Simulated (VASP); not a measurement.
# Rb2BrCl: structure and properties in VASP, part 3 of 5

Wanted: the relaxed cell of Rb2BrCl and its properties. The cell is invented: it takes the structure of a Materials Project entry for K2BrCl (space group 166 there), with some of its atoms replaced by other elements, volume scaled by an estimate. It may not be a known or stable phase.

VASP 6.6.1, plane waves and PAW; the level of theory is named at each step.

So far. Step 3 (Relaxing cell and atoms (rev-vdW-DF2)): It ends with a largest force of 0.009 eV/Å and a pressure of -0.02 GPa. Step 4 (Density, ELF and potential (rev-vdW-DF2)): In this run the pressure is -0.02 GPa, small enough to go on. The relaxed cell has a = 4.747, c = 23.310 Å (conventional setting).

## 5. Bands along the symmetry lines (rev-vdW-DF2)

Level of this step: rev-vdW-DF2; plane waves and PAW (Rb_sv, Br, Cl); invented cell (VASP).

Levels along the symmetry lines show where the bands peak and cross; KPOINTS_OPT computes them in the converged potential.

INCAR reads:

```
SYSTEM = Rb2BrCl
PREC = Accurate
ENCUT = 400
EDIFF = 1E-06
NELM = 100
ISMEAR = -1
SIGMA = 0.05
LREAL = .FALSE.
ALGO = Normal
GGA = MK
AGGAC = 0
LUSE_VDW = .TRUE.
PARAM1 = 0.1234
PARAM2 = 0.711357
ZAB_VDW = -1.8867
LASPH = .TRUE.
NBANDS = 30
LORBIT = 11
LWAVE = .FALSE.
LCHARG = .FALSE.
KPAR = 2
```

POSCAR reads:

```
Rb2BrCl
1.0
    2.3733033822      1.3702270195      7.7701607124
   -2.3733033822      1.3702270195      7.7701607124
    0.0000000000     -2.7404550672      7.7701607149
Rb Br Cl
2 1 1
Direct
    0.7460893409      0.7460893409      0.7460893409
    0.2539106591      0.2539106591      0.2539106591
    0.5000000000      0.5000000000      0.5000000000
    0.0000000000      0.0000000000      0.0000000000
```

KPOINTS reads:

```
Automatic mesh
0
Gamma
5 5 5
0 0 0
```

KPOINTS_OPT reads:

```
Line mode
16
Line-mode
Reciprocal
  0.00000000   0.00000000   0.00000000 GAMMA
  0.50000000   0.00000000   0.00000000 L

  0.50000000   0.00000000   0.00000000 L
  0.50000000   0.18739832  -0.18739832 B1

  0.81260168   0.50000000   0.18739832 B
  0.50000000   0.50000000   0.50000000 Z

  0.50000000   0.50000000   0.50000000 Z
  0.00000000   0.00000000   0.00000000 GAMMA

  0.00000000   0.00000000   0.00000000 GAMMA
  0.34369916   0.00000000  -0.34369916 X

  0.65630084   0.34369916   0.00000000 Q
  0.50000000   0.50000000   0.00000000 F

  0.50000000   0.50000000   0.00000000 F
  0.65630084   0.65630084   0.18739832 P1

  0.65630084   0.65630084   0.18739832 P1
  0.50000000   0.50000000   0.50000000 Z

  0.50000000   0.00000000   0.00000000 L
  0.81260168   0.34369916   0.34369916 P
```

PAW data sets: Rb_sv, Br and Cl (PBE family, release 64).

The run is started by

```sh
mpirun -np 2 vasp_std
```

What it wrote:

```text
[... set-up lines as in an earlier step ...]
 entering main loop
       N       E                     dE             d eps       ncg     rms          rms(c)
DAV:   1     0.170309401714E+03    0.17031E+03   -0.11231E+04  1140   0.728E+02
DAV:   2     0.685652544410E+01   -0.16345E+03   -0.15392E+03  1554   0.173E+02
DAV:   3    -0.649582523031E+01   -0.13352E+02   -0.13284E+02  1664   0.462E+01
DAV:   4    -0.677565879250E+01   -0.27983E+00   -0.27947E+00  1678   0.630E+00
DAV:   5    -0.677989124875E+01   -0.42325E-02   -0.42323E-02  1586   0.680E-01    0.396E+00
DAV:   6    -0.619924253285E+01    0.58065E+00   -0.72782E-01  1456   0.291E+00    0.287E+00
DAV:   7    -0.614419674556E+01    0.55046E-01   -0.21846E-01  1482   0.168E+00    0.165E+00
DAV:   8    -0.615303647229E+01   -0.88397E-02   -0.31916E-02  1488   0.645E-01    0.218E-01
DAV:   9    -0.615290328543E+01    0.13319E-03   -0.25211E-03  1486   0.180E-01    0.123E-01
DAV:  10    -0.615335906102E+01   -0.45578E-03   -0.47169E-04  1368   0.103E-01    0.212E-02
DAV:  11    -0.615337328467E+01   -0.14224E-04   -0.22482E-05  1502   0.208E-02    0.128E-02
DAV:  12    -0.615337751073E+01   -0.42261E-05   -0.11929E-05  1332   0.138E-02    0.240E-03
DAV:  13    -0.615337775577E+01   -0.24504E-06   -0.76809E-07  1216   0.396E-03
   1 F= -.61533778E+01 E0= -.61533778E+01  d E =-.179634E-10
 Start KPOINTS_OPT (optional k-point list driver)
k-point batch [1-19\144]
       N       E                     dE             ncg
DAV:   1    -0.261039649176E+04   -0.10483E+05     1140
DAV:   2    -0.563088758570E+04   -0.30205E+04     1522
DAV:   3    -0.587882714405E+04   -0.24794E+03     1628
DAV:   4    -0.588482825153E+04   -0.60011E+01     1716
DAV:   5    -0.588489280558E+04   -0.64554E-01     1532
DAV:   6    -0.588489348407E+04   -0.67850E-03     1660
DAV:   7    -0.588489349477E+04   -0.10696E-04     1576
DAV:   8    -0.588489349489E+04   -0.11779E-06     1172
[...]
k-point batch [134-144\144]
       N       E                     dE             ncg
DAV:   1     0.298485113629E+04   -0.95647E+04      660
DAV:   2     0.123192502965E+04   -0.17529E+04      864
DAV:   3     0.107948765788E+04   -0.15244E+03      994
DAV:   4     0.107603844277E+04   -0.34492E+01      992
DAV:   5     0.107598515075E+04   -0.53292E-01      956
DAV:   6     0.107598480993E+04   -0.34082E-03      960
DAV:   7     0.107598480209E+04   -0.78447E-05      942
DAV:   8     0.107598480187E+04   -0.21401E-06      712
```

It took 6.1 min on 2 MPI ranks of Intel Xeon 6975P-C (Granite Rapids), shared host; peak memory 2.3 GiB; 12 min of CPU time.

From OUTCAR (step 5):

```text
   k-points           NKPTS =     19   k-points in BZ     NKDIM =     19   number of bands    NBANDS=     30

   NELECT =      32.0000    total number of electrons

 E-fermi :  -0.5733

 k-point     1 :       0.0000    0.0000    0.0000
  band No.  band energies     occupation
    ...
     12      -2.4267      2.00000
     13      -2.4267      2.00000
     14      -1.9024      2.00000
     15      -1.7609      2.00000
     16      -1.7609      2.00000
     17       2.5215      0.00000
     18       5.0766      0.00000
     19       5.5733      0.00000
     20       5.5733      0.00000
     21       5.6318      0.00000
    ...

Total vdW correction in eV:      5.9339489

  Total       -0.0216255     -0.0216255     -0.0218112      0.0000000      0.0000000      0.0000000
  in kB       -0.2285337     -0.2285337     -0.2304960      0.0000000      0.0000000      0.0000000
  external PRESSURE =      -0.2291878 kB  Pullay stress =       0.0000000 kB

 POSITION                                       TOTAL-FORCE (eV/Angst)
 -----------------------------------------------------------------------------------
      0.00000     -0.00000     17.39170        -0.000000      0.000000     -0.009293
      0.00000     -0.00000      5.91878        -0.000000     -0.000000      0.009293
      0.00000     -0.00000     11.65524         0.000000      0.000000      0.000000
      0.00000      0.00000      0.00000        -0.000000      0.000000     -0.000000
 -----------------------------------------------------------------------------------
    total drift:                               -0.000000     -0.000000     -0.000000

  FREE ENERGIE OF THE ION-ELECTRON SYSTEM (eV)
  ---------------------------------------------------
  free  energy   TOTEN  =        -6.1533777558 eV

  energy  without entropy=       -6.1533777558  energy(sigma->0) =       -6.15337776

Total vdW correction in eV:      5.9339221

[... 7 parts as in an earlier step ...]

[... 9 further parts left out ...]
```

Spin-orbit coupling is off here; it would split degenerate levels, and it lifts a valence top of Br p states by about 0.1 eV.

This step gave:

```
bands                             : 30
Fermi energy                      : -0.5733 eV
pressure                          : -0.02292 GPa
least gap on mesh and path        : 4.282 eV
least direct gap on mesh and path : 4.282 eV
```

Electronic bands along the path, in eV, zero at the valence-band top; v1 is the highest filled band, c1 the lowest empty one:

```
          point     v4     v3     v2     v1    c1    c2    c3    c4
              Γ  -0.67  -0.14   0.00   0.00  4.28  6.84  7.33  7.33
0.53 of the way  -0.66  -0.37  -0.26  -0.09  5.52  6.64  6.86  7.52
              L  -0.65  -0.63  -0.31  -0.15  6.39  6.43  7.03  7.51
0.53 of the way  -0.67  -0.49  -0.29  -0.26  6.84  6.86  7.00  7.34
             B1  -0.67  -0.42  -0.36  -0.29  6.60  6.77  7.43  7.67
      jump to B  -0.67  -0.42  -0.36  -0.29  6.60  6.77  7.43  7.67
0.47 of the way  -0.66  -0.28  -0.27  -0.15  6.29  6.34  6.48  6.54
              Z  -0.62  -0.54  -0.06  -0.06  5.54  5.60  6.87  7.36
0.47 of the way  -0.64  -0.33  -0.03  -0.03  4.71  6.45  7.04  7.43
              Γ  -0.67  -0.14   0.00   0.00  4.28  6.84  7.33  7.33
0.47 of the way  -0.66  -0.37  -0.28  -0.12  5.61  6.94  7.02  7.17
              X  -0.66  -0.40  -0.38  -0.29  6.59  7.02  7.17  7.76
      jump to Q  -0.66  -0.40  -0.38  -0.29  6.59  7.02  7.17  7.76
0.47 of the way  -0.69  -0.43  -0.26  -0.26  5.91  6.93  7.37  7.74
              F  -0.67  -0.44  -0.23  -0.13  5.55  6.88  7.27  7.46
0.53 of the way  -0.67  -0.45  -0.23  -0.13  5.58  6.89  7.21  7.48
             P1  -0.67  -0.46  -0.24  -0.13  5.65  6.90  7.10  7.49
0.47 of the way  -0.65  -0.28  -0.24  -0.09  6.07  6.11  6.27  7.03
              Z  -0.62  -0.54  -0.06  -0.06  5.54  5.60  6.87  7.36
      jump to L  -0.65  -0.63  -0.31  -0.15  6.39  6.43  7.03  7.51
0.47 of the way  -0.66  -0.55  -0.29  -0.15  5.98  6.80  7.04  7.48
              P  -0.67  -0.46  -0.24  -0.13  5.65  6.90  7.10  7.49
```

Of the projections kept (Rb, Br, Cl), the largest for each band there; the rest of the weight can lie on other orbitals:

```
point       v4       v3       v2       v1       c1       c2       c3       c4
    Γ  Cl 0.92  Br 0.62  Br 0.90  Br 0.90  Rb 0.49  Rb 0.61  Rb 0.91  Rb 0.91
    L  Cl 0.97  Br 0.94  Br 0.95  Br 0.97  Rb 0.65  Rb 0.85  Rb 0.44  Rb 0.47
   B1  Cl 0.94  Br 0.79  Br 0.87  Br 0.95  Rb 0.69  Rb 0.64  Rb 0.55  Rb 0.49
    B  Cl 0.94  Br 0.79  Br 0.87  Br 0.95  Rb 0.69  Rb 0.64  Rb 0.55  Rb 0.49
    Z  Cl 0.98  Br 0.96  Br 0.98  Br 0.98  Rb 0.38  Rb 0.40  Rb 0.67  Rb 0.78
    Γ  Cl 0.92  Br 0.62  Br 0.90  Br 0.90  Rb 0.49  Rb 0.61  Rb 0.91  Rb 0.91
```

The path finds the gap of the mesh within 0.02 eV, so the mesh comes close to both band edges.

## 6. Total and projected DOS (rev-vdW-DF2)

A density of states needs more k-points than a total energy; ISMEAR = -5 takes tetrahedra, and LORBIT projects the states on the PAW spheres. The mesh is finer than in the run before.

INCAR: that of step 5 with these lines changed.

```diff
@@ -5,3 +5,3 @@
 NELM = 100
-ISMEAR = -1
+ISMEAR = -5
 SIGMA = 0.05
@@ -21 +21,2 @@
 KPAR = 2
+NEDOS = 2001
```

POSCAR is that of step 5.

KPOINTS reads:

```
Automatic mesh
0
Gamma
7 7 7
0 0 0
```

The run is started by

```sh
mpirun -np 2 vasp_std
```

What it wrote:

```text
[... set-up lines as in an earlier step ...]
 entering main loop
       N       E                     dE             d eps       ncg     rms          rms(c)
DAV:   1     0.171995263812E+03    0.17200E+03   -0.11162E+04  2640   0.725E+02
DAV:   2     0.737435179816E+01   -0.16462E+03   -0.15519E+03  3564   0.174E+02
DAV:   3    -0.649565335436E+01   -0.13870E+02   -0.13799E+02  3924   0.466E+01
DAV:   4    -0.677484631881E+01   -0.27919E+00   -0.27881E+00  3888   0.644E+00
DAV:   5    -0.677987778766E+01   -0.50315E-02   -0.50313E-02  3656   0.743E-01    0.396E+00
DAV:   6    -0.619918556637E+01    0.58069E+00   -0.73247E-01  3350   0.291E+00    0.287E+00
DAV:   7    -0.614423230000E+01    0.54953E-01   -0.22015E-01  3462   0.169E+00    0.165E+00
DAV:   8    -0.615303796655E+01   -0.88057E-02   -0.31443E-02  3420   0.643E-01    0.215E-01
DAV:   9    -0.615292468902E+01    0.11328E-03   -0.25989E-03  3548   0.182E-01    0.121E-01
DAV:  10    -0.615337324001E+01   -0.44855E-03   -0.45982E-04  3166   0.102E-01    0.214E-02
DAV:  11    -0.615338759694E+01   -0.14357E-04   -0.22224E-05  3430   0.211E-02    0.127E-02
DAV:  12    -0.615339168215E+01   -0.40852E-05   -0.12096E-05  3054   0.139E-02    0.240E-03
DAV:  13    -0.615339193289E+01   -0.25074E-06   -0.77584E-07  2732   0.400E-03
   1 F= -.61533919E+01 E0= -.61533919E+01  d E =0.000000E+00
```

The job ended after 4.1 min (2 MPI ranks; peak memory 2.4 GiB).

OUTCAR, selected parts (step 6):

```text
   k-points           NKPTS =     44   k-points in BZ     NKDIM =     44   number of bands    NBANDS=     30

   NELECT =      32.0000    total number of electrons

 E-fermi :  -1.7588

 k-point     1 :       0.0000    0.0000    0.0000
  band No.  band energies     occupation
    ...
     12      -2.4267      2.00000
     13      -2.4267      2.00000
     14      -1.9024      2.00000
     15      -1.7610      2.00000
     16      -1.7610      2.00000
     17       2.5215      0.00000
     18       5.0766      0.00000
     19       5.5733      0.00000
     20       5.5733      0.00000
     21       5.6318      0.00000
    ...

Total vdW correction in eV:      5.9339398

  Total       -0.0216316     -0.0216316     -0.0218445      0.0000000      0.0000000      0.0000000
  in kB       -0.2285976     -0.2285976     -0.2308472      0.0000000      0.0000000      0.0000000
  external PRESSURE =      -0.2293475 kB  Pullay stress =       0.0000000 kB

 POSITION                                       TOTAL-FORCE (eV/Angst)
 -----------------------------------------------------------------------------------
      0.00000     -0.00000     17.39170        -0.000000      0.000000     -0.009304
      0.00000     -0.00000      5.91878        -0.000000     -0.000000      0.009304
      0.00000     -0.00000     11.65524         0.000000      0.000000     -0.000000
      0.00000      0.00000      0.00000        -0.000000      0.000000     -0.000000
 -----------------------------------------------------------------------------------
    total drift:                               -0.000000     -0.000000     -0.000000

  FREE ENERGIE OF THE ION-ELECTRON SYSTEM (eV)
  ---------------------------------------------------
  free  energy   TOTEN  =        -6.1533919329 eV

  energy  without entropy=       -6.1533919329  energy(sigma->0) =       -6.15339193

Total vdW correction in eV:      5.9339115

[... 8 parts as in an earlier step ...]

[... 8 further parts left out ...]
```

This step gave:

```yaml
irreducible_k_points: 44
fermi_energy: -1.759 eV
pressure: -0.02293 GPa
```

The density of states has structure finer than the step of the table below, so its rows give means over 1 eV, whole bins alone (the curve runs from -12.0 to 8.26 eV). Peaks (eV: height): total -8.4: 86.8, -1.0: 16.6, -0.6: 19.4, -0.3: 20.2; Cl p -1.0: 7.72, -0.6: 11.5; Br p -0.3: 10.1; Rb p -8.4: 76.2.

States under -12.0 eV and over 8.3 eV are left out. Density of states against energy, zero at the valence-band top; means over each step; values in states/eV/cell:

```
energy (eV)    total     Cl p     Br p     Rb p
        -10        0        0        0        0
         -9     2.01  0.00494  0.00353     1.74
         -8     9.97  0.00889  0.00807     8.74
         -7        0        0        0        0
         -6        0        0        0        0
         -5        0        0        0        0
         -4        0        0        0        0
         -3        0        0        0        0
         -2        0        0        0        0
         -1     6.23     3.18    0.384   0.0832
          0     5.76    0.366     2.89    0.103
          1        0        0        0        0
          2        0        0        0        0
          3        0        0        0        0
          4  0.00606   5.5e-5   7.5e-5        0
          5    0.311  0.00781  0.00778  0.00448
          6     2.08   0.0477   0.0355   0.0318
          7     5.02    0.162    0.165   0.0978
```

The gap on this mesh is 4.28 eV. In the top eV of the valence band the largest shares in the PAW spheres are Cl p 29 % and Br p 28 %. The rest lies in smaller channels or between the spheres.

(Part 3 of 5 ends here.)

[Lines on the potential files, build, host, timing and source positions are cut from VASP's logs without a mark.]

[Logs are printed without paths, hosts, clocks, repeated set-up lines and the standing remarks that a program may print on its own settings, such as how far it seeks lower states.]

[Hosts, paths, dates, database ids (printed as entryN), source tags and the programs' standing remarks are cut or masked in the printed files.]

[A measured line is paired with the nearest computed mode of its activity, which favours agreement.]

[In band tables of VASP the shares of atoms and orbitals are scaled to a sum of 1 inside the atoms' spheres.]
